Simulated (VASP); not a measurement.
# EuMg2Bi2: structure and properties in VASP

What structure and properties does PBEsol + U give EuMg2Bi2, and how near are they to the measured ones? The steps: first try, full relaxation (PBEsol + U), single point with fields (PBEsol + U), bands along the symmetry lines (PBEsol + U), density of states (PBEsol + U), zone-centre phonons (PBEsol + U) and independent-particle dielectric function (PBEsol + U). The start is a cell from a database of measured crystal structures.

Calculated with VASP 6.6.1; PBEsol, DFT+U (Eu f 7 eV), spin-polarised from a ferromagnetic start (one magnetic atom a cell); plane waves and PAW (Eu, Mg, Bi_d), in the first sound run; inputs show where later runs differ.

**What experiment says.**

For EuMg2Bi2, trigonal CaAl2Si2-type (self-flux grown single crystal), “Zero-field magnetic ground state of EuMg2Bi2” (2020, arxiv:2009.06880) quotes earlier work: lattice constant a (a, hexagonal cell) 4.7724 ± 0.0003 Å [quoted from earlier work; measurement temperature not stated]; lattice constant c (c, hexagonal cell) 7.8483 ± 0.0005 Å [quoted from earlier work; measurement temperature not stated].

Most raw output is cut from this account.

## 1. Starting point

It takes space group P-3m1 (No. 164, trigonal). Conventional cell: a = 4.772 Å, b = 4.772 Å, c = 7.837 Å, α = 90.00°, β = 90.00°, γ = 120.00°. Nearest to Eu lie 6 Bi at 3.38 Å. Nearest to Mg lie 4 Bi at 2.92 to 2.96 Å. Bi has 4 Mg at 2.92 to 2.96 Å and 3 Eu at 3.38 Å nearest. Farther neighbours are not listed.

Coordinates:

```cif
data_structure
_symmetry_space_group_name_H-M 'P-3m1'
_symmetry_Int_Tables_number 164
_cell_length_a 4.7716
_cell_length_b 4.7716
_cell_length_c 7.8365
_cell_angle_alpha 90.000
_cell_angle_beta 90.000
_cell_angle_gamma 120.000
_cell_volume 154.52
loop_
_atom_site_label
_atom_site_type_symbol
_atom_site_symmetry_multiplicity
_atom_site_Wyckoff_symbol
_atom_site_fract_x
_atom_site_fract_y
_atom_site_fract_z
_atom_site_occupancy
Eu1 Eu 1 a 0.00000 0.00000 0.00000 1
Mg1 Mg 2 d 0.66667 0.33333 0.62760 1
Bi1 Bi 2 d 0.66667 0.33333 0.24992 1
```

## 2. First try

This run is made with a changed input; what comes of it follows.

Contents of INCAR:

```
SYSTEM = EuMg2Bi2
PREC = Accurate
ENCUT = 450
EDIFF = 1E-06
NELM = 74
ISMEAR = 1
SIGMA = 0.2
LREAL = .FALSE.
ALGO = Normal
GGA = QQ
NBANDS = 34
ISPIN = 2
MAGMOM = 7 0 0 0 0
LDAU = .TRUE.
LDAUTYPE = 2
LDAUL = 3 -1 -1
LDAUU = 7 0 0
LDAUJ = 0 0 0
LDAUPRINT = 1
LASPH = .TRUE.
LMAXMIX = 6
AMIX = 0.2
BMIX = 1E-04
AMIX_MAG = 0.8
BMIX_MAG = 1E-04
LORBIT = 11
LWAVE = .FALSE.
LCHARG = .FALSE.
KPAR = 4
IBRION = 2
NSW = 30
ISIF = 3
EDIFFG = -0.01
```

Contents of POSCAR:

```
EuMg2Bi2
1.0
    4.7716000000      0.0000000000      0.0000000000
   -2.3858000000      4.1323268167      0.0000000000
    0.0000000000      0.0000000000      7.8365000000
Eu Mg Bi
1 2 2
Direct
    0.0000000000      0.0000000000      0.0000000000
    0.6666666667      0.3333333333      0.6276000000
    0.3333333333      0.6666666667      0.3724000000
    0.6666666667      0.3333333333      0.2499200000
    0.3333333333      0.6666666667      0.7500800000
```

Contents of KPOINTS:

```
Automatic mesh
0
Gamma
6 6 3
0 0 0
```

PAW data sets: Eu, Mg and Bi_d (PBE family, release 64).

Started as:

```sh
$ mpirun -np 4 vasp_std
```

Wall time 4.4 s (4 MPI ranks of Intel Xeon Platinum 8488C (Sapphire Rapids), shared host).

VASP stopped before it finished a first electronic cycle.

VASP's message: “Error: One of the selected functionals does not exist.”. No number of this run is used.

The fault in the input: unknown functional word (GGA = "QQ"). Use a GGA word that VASP lists.

## 3. Full relaxation (PBEsol + U)

Properties are meant for the cell that this level of theory prefers, so cell and atoms are relaxed first (ISIF = 3) until forces and stress are small; EDIFFG sets the threshold.

INCAR: that of step 2 with these lines changed.

```diff
@@ -4,3 +4,3 @@
 EDIFF = 1E-06
-NELM = 74
+NELM = 150
 ISMEAR = 1
@@ -9,3 +9,3 @@
 ALGO = Normal
-GGA = QQ
+GGA = PS
 NBANDS = 34
@@ -30,3 +30,3 @@
 IBRION = 2
-NSW = 30
+NSW = 60
 ISIF = 3
```

POSCAR is that of step 2.

KPOINTS is that of step 2.

Started as:

```sh
$ mpirun -np 4 vasp_std
```

It took 4.4 min on 4 MPI ranks; peak memory 1.7 GiB.

The cell holds one magnetic atom, so no antiferromagnetic order fits into it. Experiment finds antiferromagnetic order in this phase (below 6.7 K, arxiv:1912.08645), so this ferromagnetic run describes another state. The gap is read on the k-mesh alone, so it is an upper bound where the band edges lie off the mesh. The gap is under twice the smearing width, so the edge states are partly filled and the run can't tell a small gap from a semimetal. The PAW data sets were made with PBE, which is usual practice but a small mismatch for other functionals. Methfessel-Paxton smearing is not meant for a cell with a gap. The run keeps the 12 symmetry operations of its start, so it cannot find a distortion of lower symmetry.

Relaxation path:

```
step  energy less that of the first step (eV)  largest force (eV/Å)  pressure (GPa)  volume (Å³)
   1                                   0.0000                0.1017            0.00       154.52
   2                                  -0.0011                0.0797           -0.02       154.51
   3                                  -0.0026                0.0142           -0.06       154.48
   4                                  -0.0027                0.0037           -0.09       154.47
   5                                  -0.0027                0.0059            0.09       153.80
   6                                  -0.0028                0.0048           -0.01       154.11
```

| conventional cell, symmetrised | before | after | change |
| --- | --- | --- | --- |
| a (Å) | 4.772 | 4.780 | +0.2 % |
| b (Å) | 4.772 | 4.780 | +0.2 % |
| c (Å) | 7.837 | 7.787 | -0.6 % |
| volume (Å³/atom) | 30.90 | 30.82 | -0.3 % |

The atoms that moved most (Å, as changes of fractional coordinates times the final cell):

```csv
atom,dx,dy,dz,length
Bi5,0.000,0.000,0.023,0.023
Bi4,0.000,0.000,-0.023,0.023
```

Final coordinates:

```xyz
5
Lattice="4.7803 0.0000 0.0000 -2.3901 4.1398 0.0000 0.0000 0.0000 7.7874" Properties=species:S:1:pos:R:3 pbc="T T T"
Eu    0.0000    0.0000    0.0000
Mg    2.3901    1.3799    4.8867
Mg    0.0000    2.7599    2.9007
Bi    2.3901    1.3799    1.9228
Bi    0.0000    2.7599    5.8646
```

This step gave:

```
electrons                                         : 51
bands                                             : 34
irreducible k-points                              : 17
symmetry operations                               : 12
free energy (TOTEN)                               : -25.94 eV
energy at zero smearing                           : -25.94 eV
Fermi energy                                      : 4.246 eV
pressure                                          : -0.01052 GPa
moment of the cell, from the last line of the log : 7.000 μB
metallic                                          : no
valence top at k                                  : 0, 0, 0
conduction bottom at k                            : 0, 0, 0
least direct gap at k                             : 0, 0, 0
SCF cycles over all ionic steps                   : 63
gap on the k-mesh                                 : 0.2892 eV
least direct gap on the k-mesh                    : 0.2892 eV
```

Spin moment in the PAW sphere by atom:

| atom | spin moment in the PAW sphere (μB) |
| --- | --- |
| Eu1 | 6.77 |
| Mg2 | 0.00 |
| Mg3 | 0.00 |
| Bi4 | -0.02 |
| Bi5 | -0.02 |

It ends with a largest force of 0.005 eV/Å and a pressure of -0.01 GPa. The volume lies -0.3 % from that of the database's start, which holds the thermal and zero-point expansion of its experiment.

## 4. Single point with fields (PBEsol + U)

The relaxed cell gets a fresh self-consistent run, on a basis set for its own volume, to fix the density and to check the remaining stress.

INCAR: that of step 3 with these lines changed.

```diff
@@ -27,7 +27,5 @@
 LWAVE = .FALSE.
-LCHARG = .FALSE.
-KPAR = 4
-IBRION = 2
-NSW = 60
-ISIF = 3
-EDIFFG = -0.01
+LCHARG = .TRUE.
+ISIF = 2
+LELF = .TRUE.
+LVHAR = .TRUE.
```

Contents of POSCAR:

```
EuMg2Bi2
1.0
    4.7802549891      0.0000000000      0.0000000000
   -2.3901274945      4.1398222571      0.0000000000
    0.0000000000      0.0000000000      7.7873736937
Eu Mg Bi
1 2 2
Direct
    0.0000000000      0.0000000000      0.0000000000
    0.6666666667      0.3333333333      0.6275105146
    0.3333333333      0.6666666667      0.3724894854
    0.6666666667      0.3333333333      0.2469147145
    0.3333333333      0.6666666667      0.7530852855
```

KPOINTS is that of step 3.

Started as:

```sh
$ mpirun -np 4 vasp_std
```

It took 65 s on 4 MPI ranks; peak memory 0.88 GiB.

With spin, VASP writes an ELF for each channel.

Numbers from this step:

```yaml
scf_cycles: 19
bands: 36
pressure: -0.01182 GPa
gap_on_the_k_mesh: 0.2889 eV
least_direct_gap_on_the_k_mesh: 0.2889 eV
```

Valence electrons inside each PAW sphere by angular momentum. Sphere charges, by row:

```
atom  s (e)  p (e)  d (e)  f (e)  tot (e)
 Eu1  2.029   5.74  0.242  6.846    14.86
 Mg2   0.18  0.126  0.019      0    0.324
 Mg3   0.18  0.126  0.019      0    0.324
 Bi4  1.425  1.741  9.876      0    13.04
 Bi5  1.425  1.741  9.876      0    13.04
```

Spin density in the ac plane at fractional y = 0.333, with atoms of Mg and Bi within 0.2 Å of it.

Values in units of 1e-2 e/Å³, 22 rows by 14 columns, each cell a mean:
```
 0.8  1.2  1.4  1.3  0.8  0.5  0.3  0.2  0.1  0.1  0.1  0.2  0.3  0.4
 0.6  0.9  1.0  0.9  0.6  0.4  0.2  0.1  0.1  0.1  0.1  0.1  0.2  0.3
 0.4  0.6  0.7  0.6  0.4  0.3  0.2  0.1  0.1  0.1  0.1  0.1  0.1  0.2
 0.2  0.3  0.3  0.3  0.2  0.1  0.1  0.0  0.0  0.0  0.0  0.0  0.1  0.1
 0.0  0.1  0.1  0.1  0.0  0.0  0.0  0.0  0.0  0.0  0.0  0.0  0.0  0.0
-0.1  0.0  0.0  0.0 -0.1 -0.1 -0.1 -0.1 -0.1 -0.1 -0.1 -0.1 -0.1 -0.1
-0.1 -0.1 -0.1 -0.1 -0.1 -0.2 -0.2 -0.1 -0.1  0.0 -0.1 -0.1 -0.2 -0.2
-0.1 -0.1 -0.1 -0.1 -0.1 -0.2 -0.1 -0.1 -0.1  0.0  0.0 -0.1 -0.1 -0.2
-0.1 -0.1 -0.1 -0.1 -0.1 -0.1 -0.1 -0.1  0.0  0.0  0.0 -0.1 -0.1 -0.1
-0.1 -0.1 -0.1 -0.1 -0.1 -0.1 -0.1 -0.1 -0.1  0.0  0.0 -0.1 -0.1 -0.1
-0.1 -0.1 -0.1 -0.1 -0.1 -0.1 -0.1 -0.1 -0.1 -0.1 -0.1 -0.1 -0.1 -0.1
-0.1 -0.1  0.0  0.0 -0.1 -0.1 -0.1 -0.1 -0.1 -0.1 -0.1 -0.1 -0.1 -0.1
-0.1 -0.1  0.0 -0.1 -0.1 -0.1 -0.1 -0.2 -0.2 -0.1 -0.2 -0.2 -0.2 -0.1
-0.1 -0.1 -0.1 -0.1 -0.1 -0.2 -0.2 -0.2 -0.1 -0.1 -0.1 -0.2 -0.2 -0.2
-0.1 -0.1  0.0 -0.1 -0.1 -0.2 -0.2 -0.2 -0.1 -0.1 -0.1 -0.1 -0.2 -0.2
-0.1  0.0  0.0  0.0 -0.1 -0.2 -0.2 -0.2  0.1  0.3  0.2 -0.1 -0.2 -0.2
 0.0  0.1  0.1  0.1  0.0 -0.1 -0.3 -0.2  0.3  0.9  0.5 -0.1 -0.3 -0.1
 0.1  0.2  0.2  0.2  0.1  0.0 -0.2 -0.4  0.0  0.5  0.1 -0.3 -0.2  0.0
 0.3  0.4  0.4  0.4  0.3  0.2  0.0 -0.3 -0.5 -0.5 -0.5 -0.4 -0.1  0.1
 0.5  0.6  0.7  0.7  0.5  0.3  0.1 -0.1 -0.3 -0.4 -0.4 -0.2  0.1  0.3
 0.7  1.0  1.1  1.0  0.7  0.5  0.3  0.1 -0.1 -0.2 -0.1  0.0  0.2  0.4
 0.9  1.2  1.5  1.3  0.9  0.5  0.3  0.1  0.1  0.0  0.0  0.1  0.3  0.4
```
Columns run along a (4.8 Å), rows up along c (7.8 Å). Atoms in or near the plane, at fractional coordinates: Mg at (0.67, 0.63), Bi at (0.67, 0.25).

ELF of up spins in the ac plane at fractional y = 0.333, with atoms of Mg and Bi within 0.2 Å of it. It is the smooth field of the valence electrons, not physical close to the nuclei.

Ten even steps from '0' (0.00) to '9' (0.69), each cell a mean:
```
01110001122110
11111111111111
33333332111223
66666653222356
87778775323567
87778886312578
87778885100478
77777873000268
66666651000146
44444443222334
33333356788654
32223468999875
53224678888887
64236777777778
75347877656778
85357877333677
75347776353577
63236777434777
41013677877777
10001477777775
00000146777752
00110013555420
```
Columns run along a (4.8 Å), rows up along c (7.8 Å). Atoms in or near the plane, at fractional coordinates: Mg at (0.67, 0.63), Bi at (0.67, 0.25).

Valence density in the ac plane at fractional y = 0.333, with atoms of Mg and Bi within 0.2 Å of it. It is the smooth field of the valence electrons, not physical close to the nuclei.

Ten steps, logarithmic in the rise over the least value, from '0' (0.02 × 1e0 e/Å³) to '9' (9.40 × 1e0 e/Å³), each cell a mean:
```
01111000000000
11111000000000
11111000000000
11221100000001
12221110000011
12222111000111
11211110000011
11111110000011
11111100000001
00000000000000
00000001111110
00000011121110
00000112222211
10001123444321
10001235677532
11001236899742
11001247999742
10001236888642
10001124566432
00000112333221
01110011121110
01110000000000
```
Columns run along a (4.8 Å), rows up along c (7.8 Å). Atoms in or near the plane, at fractional coordinates: Mg at (0.67, 0.63), Bi at (0.67, 0.25).

In this run the pressure is -0.01 GPa, small enough to go on.

## 5. Bands along the symmetry lines (PBEsol + U)

This step: PBEsol, DFT+U (Eu f 7 eV), spin-polarised from a ferromagnetic start; plane waves and PAW (Eu, Mg, Bi_d) (VASP 6.6.1).

Levels along the symmetry lines show where the bands peak and cross; KPOINTS_OPT computes them in the converged potential.

INCAR: that of step 4 with these lines changed.

```diff
@@ -10,5 +10,5 @@
 GGA = PS
-NBANDS = 34
+NBANDS = 43
 ISPIN = 2
-MAGMOM = 7 0 0 0 0
+MAGMOM = 6.768 -0.004 -0.004 -0.022 -0.022
 LDAU = .TRUE.
@@ -27,5 +27,3 @@
 LWAVE = .FALSE.
-LCHARG = .TRUE.
-ISIF = 2
-LELF = .TRUE.
-LVHAR = .TRUE.
+LCHARG = .FALSE.
+KPAR = 4
```

POSCAR is that of step 4.

KPOINTS is that of step 4.

Contents of KPOINTS_OPT:

```
Line mode
16
Line-mode
Reciprocal
  0.00000000   0.00000000   0.00000000 GAMMA
  0.50000000   0.00000000   0.00000000 M

  0.50000000   0.00000000   0.00000000 M
  0.33333333   0.33333333   0.00000000 K

  0.33333333   0.33333333   0.00000000 K
  0.00000000   0.00000000   0.00000000 GAMMA

  0.00000000   0.00000000   0.00000000 GAMMA
  0.00000000   0.00000000   0.50000000 A

  0.00000000   0.00000000   0.50000000 A
  0.50000000   0.00000000   0.50000000 L

  0.50000000   0.00000000   0.50000000 L
  0.33333333   0.33333333   0.50000000 H

  0.33333333   0.33333333   0.50000000 H
  0.00000000   0.00000000   0.50000000 A

  0.50000000   0.00000000   0.50000000 L
  0.50000000   0.00000000   0.00000000 M

  0.33333333   0.33333333   0.00000000 K
  0.33333333   0.33333333   0.50000000 H
```

Started as:

```sh
$ mpirun -np 4 vasp_std
```

It took 9.5 min on 4 MPI ranks; peak memory 2 GiB; 38 min of CPU time.

Spin-orbit coupling is off here; with elements this heavy it splits and shifts levels by tenths of an eV or more.

This step gave:

```yaml
scf_cycles: 17
bands: 43
pressure: 0.01782 GPa
least_gap_on_mesh_and_path: 0.2888 eV
least_direct_gap_on_mesh_and_path: 0.2889 eV
```

Spin up. Electronic bands along the path, in eV, zero at the valence-band top; v1 is the highest filled band, c1 the lowest empty one:

```
          point     v4     v3     v2     v1    c1    c2    c3    c4
              Γ  -1.47  -0.07  -0.07   0.00  0.29  0.82  1.76  2.06
0.47 of the way  -1.72  -1.51  -0.80  -0.80  1.02  1.54  2.57  2.68
              M  -1.82  -1.77  -1.49  -1.45  0.39  2.17  2.25  3.47
0.53 of the way  -1.80  -1.80  -1.78  -1.62  1.59  2.01  2.43  2.76
              K  -1.82  -1.79  -1.79  -1.73  1.57  2.62  2.62  2.98
0.53 of the way  -1.75  -1.68  -1.27  -0.71  1.43  1.94  2.01  2.75
              Γ  -1.47  -0.07  -0.07   0.00  0.29  0.82  1.76  2.06
0.53 of the way  -1.34  -1.34  -0.33  -0.33  0.77  1.37  1.96  1.96
              A  -1.19  -1.19  -0.58  -0.58  0.75  1.59  1.89  1.89
0.53 of the way  -1.58  -1.57  -1.44  -0.89  0.99  1.98  2.03  2.32
              L  -1.83  -1.81  -0.96  -0.95  0.71  1.15  1.51  2.26
0.47 of the way  -1.81  -1.80  -1.48  -1.11  1.04  1.62  2.23  2.47
              H  -1.81  -1.81  -1.44  -1.44  1.51  1.51  2.69  3.10
0.47 of the way  -1.65  -1.49  -1.48  -1.43  1.50  1.71  2.19  2.73
              A  -1.19  -1.19  -0.58  -0.58  0.75  1.59  1.89  1.89
      jump to L  -1.83  -1.81  -0.96  -0.95  0.71  1.15  1.51  2.26
0.53 of the way  -1.81  -1.76  -1.48  -1.14  0.50  1.45  2.38  2.73
              M  -1.82  -1.77  -1.49  -1.45  0.39  2.17  2.25  3.47
      jump to K  -1.82  -1.79  -1.79  -1.73  1.57  2.62  2.62  2.98
0.47 of the way  -1.82  -1.79  -1.68  -1.68  2.01  2.01  2.01  3.11
              H  -1.81  -1.81  -1.44  -1.44  1.51  1.51  2.69  3.10
```

Of the projections kept (Eu, Mg, Bi), the largest for each band there; the rest of the weight can lie on other orbitals:

| point | v4 | v3 | v2 | v1 | c1 | c2 | c3 | c4 |
| --- | --- | --- | --- | --- | --- | --- | --- | --- |
| Γ | Bi 0.78 | Bi 0.81 | Bi 0.81 | Bi 0.82 | Bi 0.67 | Mg 0.56 | Eu 0.81 | Eu 0.84 |
| M | Eu 1.00 | Eu 0.99 | Eu 0.71 | Bi 0.78 | Eu 0.48 | Eu 0.44 | Bi 0.58 | Eu 0.87 |
| K | Eu 1.00 | Eu 0.97 | Eu 0.97 | Eu 0.80 | Eu 0.49 | Eu 0.55 | Eu 0.55 | Eu 0.69 |
| Γ | Bi 0.78 | Bi 0.81 | Bi 0.81 | Bi 0.82 | Bi 0.67 | Mg 0.56 | Eu 0.81 | Eu 0.84 |
| A | Bi 0.78 | Bi 0.78 | Bi 0.70 | Bi 0.70 | Mg 0.42 | Bi 0.53 | Eu 0.82 | Eu 0.82 |
| L | Eu 1.00 | Eu 1.00 | Bi 0.67 | Bi 0.64 | Eu 0.75 | Bi 0.46 | Bi 0.45 | Mg 0.57 |

Spin down. Electronic bands along the path, in eV, zero at the valence-band top; v1 is the highest filled band, c1 the lowest empty one:

```csv
point,v4,v3,v2,v1,c1,c2,c3,c4
Γ,-1.38,-0.22,-0.22,-0.16,0.41,0.81,2.20,2.56
0.47 of the way,-2.31,-1.56,-0.85,-0.84,1.23,1.78,2.87,3.01
M,-2.37,-2.00,-1.75,-1.35,0.59,2.35,2.43,3.89
0.53 of the way,-2.68,-2.26,-1.91,-1.58,1.78,2.25,2.72,3.08
K,-3.38,-2.00,-2.00,-1.77,1.75,2.99,2.99,3.41
0.53 of the way,-2.69,-1.81,-1.28,-0.74,1.72,2.12,2.32,3.06
Γ,-1.38,-0.22,-0.22,-0.16,0.41,0.81,2.20,2.56
0.53 of the way,-1.26,-1.26,-0.47,-0.47,0.81,1.47,2.43,2.43
A,-1.07,-1.07,-0.75,-0.75,0.86,1.64,2.32,2.32
0.53 of the way,-1.66,-1.61,-1.53,-0.94,1.21,2.14,2.26,2.47
L,-2.03,-1.97,-1.04,-1.03,1.03,1.13,1.73,2.34
0.47 of the way,-2.37,-2.15,-1.56,-1.17,1.33,1.69,2.37,2.69
H,-2.80,-2.69,-1.47,-1.47,1.73,1.73,3.12,3.26
0.47 of the way,-1.88,-1.58,-1.55,-1.45,1.74,1.95,2.57,2.84
A,-1.07,-1.07,-0.75,-0.75,0.86,1.64,2.32,2.32
jump to L,-2.03,-1.97,-1.04,-1.03,1.03,1.13,1.73,2.34
0.53 of the way,-2.24,-1.87,-1.55,-1.19,0.69,1.61,2.51,2.94
M,-2.37,-2.00,-1.75,-1.35,0.59,2.35,2.43,3.89
jump to K,-3.38,-2.00,-2.00,-1.77,1.75,2.99,2.99,3.41
0.47 of the way,-3.23,-2.08,-1.77,-1.77,2.20,2.29,2.29,3.65
H,-2.80,-2.69,-1.47,-1.47,1.73,1.73,3.12,3.26
```

Of the projections kept (Eu, Mg, Bi), the largest for each band there; the rest of the weight can lie on other orbitals:

```csv
point,v4,v3,v2,v1,c1,c2,c3,c4
Γ,Bi 0.83,Bi 0.94,Bi 0.94,Bi 0.94,Bi 0.69,Mg 0.59,Eu 0.71,Eu 0.72
M,Bi 0.81,Bi 0.80,Bi 0.84,Bi 0.83,Eu 0.34,Bi 0.60,Bi 0.48,Eu 0.56
K,Bi 0.82,Bi 0.81,Bi 0.81,Bi 0.86,Bi 0.47,Eu 0.40,Eu 0.40,Eu 0.55
Γ,Bi 0.83,Bi 0.94,Bi 0.94,Bi 0.94,Bi 0.69,Mg 0.59,Eu 0.71,Eu 0.72
A,Bi 0.84,Bi 0.84,Bi 0.89,Bi 0.89,Mg 0.50,Bi 0.53,Eu 0.70,Eu 0.70
L,Bi 0.80,Bi 0.81,Bi 0.89,Bi 0.89,Eu 0.65,Bi 0.47,Bi 0.50,Mg 0.56
```

The path finds the gap of the mesh within 0.02 eV, so the mesh comes close to both band edges.

## 6. Density of states (PBEsol + U)

A density of states needs more k-points than a total energy; ISMEAR = -5 takes tetrahedra, and LORBIT projects the states on the PAW spheres. The mesh is finer than in the run before.

INCAR: that of step 5 with these lines changed.

```diff
@@ -5,3 +5,3 @@
 NELM = 150
-ISMEAR = 1
+ISMEAR = -5
 SIGMA = 0.2
@@ -29 +29,2 @@
 KPAR = 4
+NEDOS = 2001
```

POSCAR is that of step 5.

Contents of KPOINTS:

```
Automatic mesh
0
Gamma
8 8 5
0 0 0
```

Started as:

```sh
$ mpirun -np 4 vasp_std
```

Elapsed: 3 min, on 4 MPI ranks; peak memory 2.2 GiB.

Flat bands give spikes narrower than the energy grid here, so the curve is not tabled.

Numbers from this step:

```
SCF cycles                                        : 18
irreducible k-points                              : 40
free energy (TOTEN)                               : -25.96 eV
Fermi energy                                      : 4.074 eV
pressure                                          : -0.01934 GPa
moment of the cell, from the last line of the log : 7 μB
gap on the k-mesh                                 : 0.2905 eV
least direct gap on the k-mesh                    : 0.2905 eV
```

The gap on this mesh is 0.29 eV.

(Continued in part 2 of 2.)

[Lines on the potential files, build, host, timing and source positions are cut from VASP's logs without a mark.]

[Logs are printed without paths, hosts, clocks, repeated set-up lines and the standing remarks that a program may print on its own settings, such as how far it seeks lower states.]

[Hosts, paths, dates, database ids (printed as entryN), source tags and the programs' standing remarks are cut or masked in the printed files.]

[A measured line is paired with the nearest computed mode of its activity, which favours agreement.]

[In band tables of VASP the shares of atoms and orbitals are scaled to a sum of 1 inside the atoms' spheres.]
